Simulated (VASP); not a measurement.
# InCl3 in VASP: a series of runs

Runs on InCl3. Level: PBEsol+D3(BJ). Tasks: single point.

Everything below comes from runs of VASP 6.6.1. Logs are shortened: lines on timing, memory, paths and dates and some standing lists are left out, and cuts for length are marked.

## (1) The cell of the first run

It takes space group P6_3/mmc (No. 194, hexagonal). The conventional cell has a = 9.589 Å, b = 9.589 Å, c = 3.411 Å, α = 90.00°, β = 90.00°, γ = 120.00°. In (site symmetry -6m2) has 6 Cl at 2.56 Å and 2 In at 3.41 Å within 3.5 Å. Cl (site symmetry mm2) has 2 In at 2.56 Å and 4 Cl at 3.31 to 3.41 Å within 3.5 Å.

## (2) Single point, PBEsol+D3(BJ)

INCAR

```
SYSTEM = InCl3
PREC = Accurate ; ENCUT = 520
EDIFF = 1E-6 ; ISMEAR = 0
SIGMA = 0.01 ; LREAL = .False.
LASPH = .True. ; NELM = 80
ALGO = Normal ; ISIF = 2
LWAVE = .False. ; LCHARG = .False.
GGA = PS ; IVDW = 12
NBANDS = 44
```

KPOINTS

```
regular mesh
0
Gamma
  3 3 6
  0 0 0
```

POSCAR

```
InCl3
1.0
    9.5886800000      0.0000000000      0.0000000000
   -4.7943400000      8.3040400000      0.0000000000
    0.0000000000      0.0000000000      3.4114500000
In Cl
2 6
Direct
    0.6666666667      0.3333333333      0.2500000000
    0.3333333333      0.6666666667      0.7500000000
    0.7818400000      0.2181600000      0.7500000000
    0.4363300000      0.2181600000      0.7500000000
    0.7818400000      0.5636700000      0.7500000000
    0.2181600000      0.7818400000      0.2500000000
    0.5636700000      0.7818400000      0.2500000000
    0.2181600000      0.4363300000      0.2500000000
```

Potentials or basis: VASP PAW PBE potentials, release 64 (In_d, Cl).

On the command line:

```bash
$ cat potpaw_PBE.64/In_d/POTCAR potpaw_PBE.64/Cl/POTCAR > POTCAR
$ mpirun -np 1 vasp_std > vasp.out
```

OUTCAR:

```text
SYSTEM = InCl3
   PREC = Accurate
   ENCUT = 520
   EDIFF = 1E-6
   ISMEAR = 0
   LREAL = .False.
   LASPH = .True.
   NELM = 80
   ISIF = 2
   GGA = PS
   IVDW = 12
 IVDW          = 12

 ion  position               nearest neighbor table
   1  0.667  0.333  0.250-   5 2.56   5 2.56   4 2.56   4 2.56   3 2.56   3 2.56
   2  0.333  0.667  0.750-   8 2.56   8 2.56   7 2.56   7 2.56   6 2.56   6 2.56
   3  0.782  0.218  0.750-   1 2.56   1 2.56
   4  0.436  0.218  0.750-   1 2.56   1 2.56
   5  0.782  0.564  0.750-   1 2.56   1 2.56
   6  0.218  0.782  0.250-   2 2.56   2 2.56
   7  0.564  0.782  0.250-   2 2.56   2 2.56
   8  0.218  0.436  0.250-   2 2.56   2 2.56

  LATTYP: Found a hexagonal cell.
 ALAT       =     9.5886800000
 C/A-ratio  =     0.3557788976

  Lattice vectors:

 A1 = (   9.5886800000,   0.0000000000,   0.0000000000)
 A2 = (  -4.7943400000,   8.3040400000,   0.0000000000)
 A3 = (   0.0000000000,   0.0000000000,   3.4114500000)

Analysis of symmetry for initial positions (statically):
=====================================================================
 Subroutine PRICEL returns:
 Original cell was already a primitive cell.

 Routine SETGRP: Setting up the symmetry group for a
 hexagonal supercell.

 Subroutine GETGRP returns: Found  8 space group operations
 (whereof  4 operations were pure point group operations)
 out of a pool of 24 trial point group operations.

The static configuration has the point symmetry C_2h.
 The point group associated with its full space group is D_2h.

Analysis of symmetry for dynamics (positions and initial velocities):
=====================================================================
 Subroutine PRICEL returns:
 Original cell was already a primitive cell.

 Routine SETGRP: Setting up the symmetry group for a
 hexagonal supercell.

 Subroutine GETGRP returns: Found  8 space group operations
 (whereof  4 operations were pure point group operations)
 out of a pool of 24 trial point group operations.

The dynamic configuration has the point symmetry C_2h.
 The point group associated with its full space group is D_2h.

 Subroutine INISYM returns: Found  8 space group operations
 (whereof  4 operations are pure point group operations),
 and found     1 'primitive' translations

----------------------------------------------------------------------------------------

                                     Primitive cell

  volume of cell :     271.6360

  direct lattice vectors                    reciprocal lattice vectors
     9.588680000  0.000000000  0.000000000     0.104289642  0.060211656  0.000000000
    -4.794340000  8.304040000  0.000000000     0.000000000  0.120423312  0.000000000
     0.000000000  0.000000000  3.411450000     0.000000000  0.000000000  0.293130487

  length of vectors
     9.588680000  9.588679594  3.411450000     0.120423307  0.120423312  0.293130487

  position of ions in fractional coordinates (direct lattice)
     0.666666667  0.333333333  0.250000000
     0.333333333  0.666666667  0.750000000
     0.781840000  0.218160000  0.750000000
     0.436330000  0.218160000  0.750000000
     0.781840000  0.563670000  0.750000000
     0.218160000  0.781840000  0.250000000
     0.563670000  0.781840000  0.250000000
     0.218160000  0.436330000  0.250000000

  ion indices of the primitive-cell ions
   primitive index   ion index
                 1           1
                 2           2
                 3           3
                 4           4
                 5           5
                 6           6
                 7           7
                 8           8

----------------------------------------------------------------------------------------

 KPOINTS: regular mesh

Automatic generation of k-mesh.
 Grid dimensions read from file:
 generate k-points for:    3    3    6

 Generating k-lattice:

  Cartesian coordinates                     Fractional coordinates (reciprocal lattice)
     0.034763214  0.020070552  0.000000000     0.333333333  0.000000000  0.000000000
     0.000000000  0.040141104  0.000000000     0.000000000  0.333333333  0.000000000
     0.000000000  0.000000000  0.048855081     0.000000000  0.000000000  0.166666667

  Length of vectors
     0.040141102  0.040141104  0.048855081

  Shift w.r.t. Gamma in fractional coordinates (k-lattice)
     0.000000000  0.000000000  0.000000000

 Subroutine IBZKPT returns following result:
 ===========================================

 Found     16 irreducible k-points:

 Following reciprocal coordinates:
            Coordinates               Weight
  0.000000  0.000000  0.000000      1.000000
  0.333333 -0.000000  0.000000      4.000000
 -0.333333  0.333333  0.000000      2.000000
  0.333333  0.333333  0.000000      2.000000
  0.000000  0.000000  0.166667      2.000000
  0.333333 -0.000000  0.166667      8.000000
[... 8 lines left out ...]
 -0.333333  0.333333  0.500000      2.000000
  0.333333  0.333333  0.500000      2.000000
   k-points           NKPTS =     16   k-points in BZ     NKDIM =     16   number of bands    NBANDS=     44
   number of dos      NEDOS =    301   number of ions     NIONS =      8
   total plane-waves  NPLWV = 145152
   dimension x,y,z NGX =    72 NGY =   72 NGZ =   28
   dimension x,y,z NGXF=   144 NGYF=  144 NGZF=   56
   ions per type =               2   6
   NGX,Y,Z   is equivalent  to a cutoff of  12.48, 12.48, 13.64 a.u.
   NGXF,Y,Z  is equivalent  to a cutoff of  24.97, 24.97, 27.29 a.u.
 SYSTEM =  InCl3
   PREC   = accura    normal or accurate (medium, high low for compatibility)
   ISTART =      0    job   : 0-new  1-cont  2-samecut
   ICHARG =      2    charge: 1-file 2-atom 10-const
   ISPIN  =      1    spin polarized calculation?
   LNONCOLLINEAR =      F non collinear calculations
   LSORBIT =      F    spin-orbit coupling
   LASPH  =      T    aspherical Exc in radial PAW
   ENCUT  =  520.0 eV  38.22 Ry    6.18 a.u.  17.83 17.83  6.34*2*pi/ulx,y,z
   NELM   =     80;   NELMIN=  2; NELMDL= -5     # of ELM steps
   EDIFF  = 0.1E-05   stopping-criterion for ELM
   LREAL  =      F    real-space projection
   EDIFFG = 0.1E-04   stopping-criterion for IOM
   NSW    =      0    number of steps for IOM
   IBRION =     -1    ionic relax: 0-MD 1-quasi-New 2-CG
   NFREE  =      0    steps in history (QN), initial steepest desc. (CG)
   ISIF   =      2    stress and relaxation
   ISYM   =      2    0-nonsym 1-usesym 2-fastsym
   POTIM  = 0.5000    time-step for ionic-motion
   TEBEG  =    0.0;   TEEND  =   0.0 temperature during run
   PSTRESS=    0.0 pullay stress
   NELECT =      68.0000    total number of electrons
   NUPDOWN=      -1.0000    fix difference up-down
   EMIN   =  10.00;   EMAX   =-10.00  energy-range for DOS
   EFERMI =   0.00;   METHOD = LEGACY
   ISMEAR =     0;   SIGMA  =   0.01  broadening in eV -4-tet -1-fermi 0-gaus
   EFERMI_NEDOS =   21; number of points for ismear=-14 and -15
   IALGO  =     38    algorithm
   IMIX   =      4    mixing-type and parameters
     AMIX     =   0.40;   BMIX     =  1.00
     AMIX_MAG =   1.60;   BMIX_MAG =  1.00
  volume/ion in A,a.u.               =      33.95       229.14
  Fermi-wavevector in a.u.,A,eV,Ry     =   1.031768  1.949759 14.484016  1.064545
  Thomas-Fermi vector in A             =   2.165933
   LORBIT       =      0    0 simple, 1 ext, 2 COOP (PROOUT), +10 PAW based schemes
   GGA     = PS    functional components
   LHFCALC =     F    Hartree Fock is set to
   AEXX    =    0.0000 exact exchange contribution
   IVDW    =    12    specifies the selected vdW correction
   LEPSILON=     F    determine dielectric tensor
   LRPA    =     F    only Hartree local field effects (RPA)
 non-spin polarized calculation
 Gauss-broadening in eV      SIGMA  =   0.01
  energy-cutoff  :      520.00
  volume of cell :      271.64
 maximum number of plane-waves:      7344
   NGX = 35   NGY = 35   NGZ = 13

 number of electron      67.9999979 magnetization

 Free energy of the ion-electron system (eV)
  ---------------------------------------------------
  ext. energy  EPLUGINS =         0.00000000
  ---------------------------------------------------
  free energy    TOTEN  =       -25.84675642 eV

  energy without entropy =      -25.84675642  energy(sigma->0) =      -25.84675642

 E-fermi :  -1.1060     XC(G=0):  -7.2035

 val. band max:       -1.1543879541   @ k =   0.0000   0.0000   0.3333
 cond. band min:       1.8681883115   @ k =   0.0000   0.0000   0.5000
 fundamental gap:      3.0225762656
 Fermi energy:        -1.1060429341

 k-point     1 :       0.0000    0.0000    0.0000
  band No.  band energies     occupation
      1     -15.2512      2.00000
      2     -15.1645      2.00000
      3     -14.7796      2.00000
      4     -14.7795      2.00000
      5     -14.7433      2.00000
      6     -14.7431      2.00000
[... 36 lines left out ...]
     43       8.3147      0.00000
     44       8.5896      0.00000

 k-point     2 :       0.3333   -0.0000    0.0000
  band No.  band energies     occupation
      1     -15.2334      2.00000
      2     -15.1834      2.00000
      3     -14.7878      2.00000
      4     -14.7786      2.00000
      5     -14.7443      2.00000
      6     -14.7346      2.00000
[... 36 lines left out ...]
     43       8.0275      0.00000
     44       8.4132      0.00000

 k-point     3 :      -0.3333    0.3333    0.0000
  band No.  band energies     occupation
      1     -15.2334      2.00000
      2     -15.1834      2.00000
      3     -14.7877      2.00000
      4     -14.7787      2.00000
      5     -14.7444      2.00000
      6     -14.7345      2.00000
[... 600 lines left out ...]
     43       8.4446      0.00000
     44       8.4446      0.00000

 k-point    16 :       0.3333    0.3333    0.5000
  band No.  band energies     occupation
      1     -15.0508      2.00000
      2     -15.0508      2.00000
      3     -15.0505      2.00000
      4     -15.0505      2.00000
      5     -14.4673      2.00000
      6     -14.4673      2.00000
[... 36 lines left out ...]
     43       8.6120      0.00000
     44       8.6193      0.00000

------------------------ aborting loop because EDIFF is reached ----------------------------------------

 Edisp (eV)   -1.11042

 E8    (eV) :    -0.6847

  FORCE on cell =-STRESS in cart. coord.  units (eV):
  Direction    XX          YY          ZZ          XY          YZ          ZX
  --------------------------------------------------------------------------------------
  -------------------------------------------------------------------------------------
  Total      -1.70661    -1.70582    -2.41578     0.00069     0.00000     0.00000
  in kB     -10.06603   -10.06135   -14.24889     0.00405     0.00000     0.00000
  external pressure =      -11.46 kB  Pullay stress =        0.00 kB

 VOLUME and BASIS-vectors are now :
 -----------------------------------------------------------------------------
  energy-cutoff  :      520.00
  volume of cell :      271.64
      direct lattice vectors                 reciprocal lattice vectors
     9.588680000  0.000000000  0.000000000     0.104289642  0.060211656  0.000000000
    -4.794340000  8.304040000  0.000000000     0.000000000  0.120423312  0.000000000
     0.000000000  0.000000000  3.411450000     0.000000000  0.000000000  0.293130487

 POSITION                                       TOTAL-FORCE (eV/Angst)
 -----------------------------------------------------------------------------------
      4.79434      2.76801      0.85286         0.000498     -0.000288     -0.000000
     -0.00000      5.53603      2.55859        -0.000498      0.000288      0.000000
      6.45088      1.81161      2.55859        -0.089818      0.051856      0.000000
      3.13790      1.81161      2.55859         0.089373      0.051673      0.000000
      4.79439      4.68074      2.55859        -0.000064     -0.103236     -0.000000
     -1.65654      6.49243      0.85286         0.089818     -0.051856      0.000000
      1.65644      6.49243      0.85286        -0.089373     -0.051673      0.000000
     -0.00005      3.62330      0.85286         0.000064      0.103236      0.000000
 -----------------------------------------------------------------------------------
    total drift:                                0.000000     -0.000000      0.000000

  FREE ENERGIE OF THE ION-ELECTRON SYSTEM (eV)
  ---------------------------------------------------
  free  energy   TOTEN  =       -26.9571730671 eV

  energy  without entropy=      -26.9571730671  energy(sigma->0) =      -26.95717307
```

It took 2 min on 1 thread of Intel Xeon Platinum 8488C (Sapphire Rapids), shared host; peak memory 0.45 GiB.

Results:

| Property | Result |
| --- | --- |
| Free energy | -26.9572 eV |
| Pressure | -1.1 GPa |
| Largest force | 0.104 eV/Å |
| Band gap on the k mesh | 3.02 eV (least direct gap 3.16 eV) |
| Dispersion energy per atom | -0.139 eV |

Forces in eV/Å, atoms in the order of the input:
```
In   0.000  0.000  0.000
In   0.000  0.000  0.000
Cl  -0.090  0.052  0.000
Cl   0.089  0.052  0.000
Cl   0.000 -0.103  0.000
Cl   0.090 -0.052  0.000
Cl  -0.089 -0.052  0.000
Cl   0.000  0.103  0.000
```

Caveat: the PAW data sets were made with another functional, which shifts forces and pressure a little; spin-orbit coupling is left out, which moves the levels of the heavy elements.

## (3) Single point, PBEsol+D3(BJ)

INCAR

```
PREC     = Accurate       # precision mode
ENCUT    = 520            # plane-wave cutoff, eV
EDIFF    = 1E-6           # SCF threshold, eV
ISMEAR   = 0              # smearing method
SIGMA    = 0.01           # smearing width, eV
LREAL    = F              # projectors in reciprocal space
LASPH    = T              # aspherical terms in the spheres
NELM     = 60             # most SCF steps
ALGO     = Normal         # electronic algorithm
ISIF     = 2              # what is computed and relaxed
LWAVE    = F              # write WAVECAR
LCHARG   = F              # write CHGCAR
GGA      = PS             # functional
IVDW     = 12             # dispersion correction
NBANDS   = 44             # bands
```

KPOINTS

```
regular mesh
0
Gamma
  3 3 6
```

POSCAR, as its differences from that of step 2:

```diff
@@ -14,3 +14,3 @@
     0.2181600000      0.7818400000      0.2500000000
-    0.5636700000      0.7818400000      0.2500000000
+    0.5647128964      0.7818400000      0.2500000000
     0.2181600000      0.4363300000      0.2500000000
```

Potentials or basis: VASP PAW PBE potentials, release 64 (In_d, Cl).

On the command line:

```bash
$ cat potpaw_PBE.64/In_d/POTCAR potpaw_PBE.64/Cl/POTCAR > POTCAR
$ mpirun -np 1 vasp_std > vasp.out
```

Run time: 2.7 min. Hardware: 1 thread of Intel Xeon Platinum 8488C (Sapphire Rapids), shared host; peak memory 0.48 GiB.

It converged, with:

* Free energy: -26.9560 eV
* Pressure: -1.2 GPa
* Largest force: 0.174 eV/Å
* Band gap on the k mesh: 3.01 eV (least direct gap 3.15 eV)
* Dispersion energy per atom: -0.139 eV

Forces in eV/Å, atoms in the order of the input:
```
In   0.002  0.001  0.000
In   0.046  0.021  0.000
Cl  -0.090  0.052  0.000
Cl   0.089  0.051  0.000
Cl   0.000 -0.104  0.000
Cl   0.105 -0.051  0.000
Cl  -0.154 -0.080  0.000
Cl   0.002  0.111  0.000
```

Stress tensor (GPa, compression positive):
```
-1.09 -0.03  0.00
-0.03 -1.03  0.00
 0.00  0.00 -1.46
```

Levels at points of the mesh, in eV from the valence-band top:
| k point | band 30 | band 31 | band 32 | band 33 | band 34 | band 35 | band 36 | band 37 | band 38 | band 39 |
| --- | --- | --- | --- | --- | --- | --- | --- | --- | --- | --- |
| (0.00, 0.00, 0.00) | -0.18 | -0.17 | -0.13 | -0.12 | -0.05 | 3.16 | 3.74 | 6.64 | 6.64 | 6.98 |
| (0.00, 0.00, 0.50) | -0.36 | -0.36 | -0.36 | -0.14 | -0.14 | 3.01 | 3.02 | 6.55 | 6.57 | 6.57 |

Caveat: the PAW data sets were made with another functional, which shifts forces and pressure a little; spin-orbit coupling is left out, which moves the levels of the heavy elements.
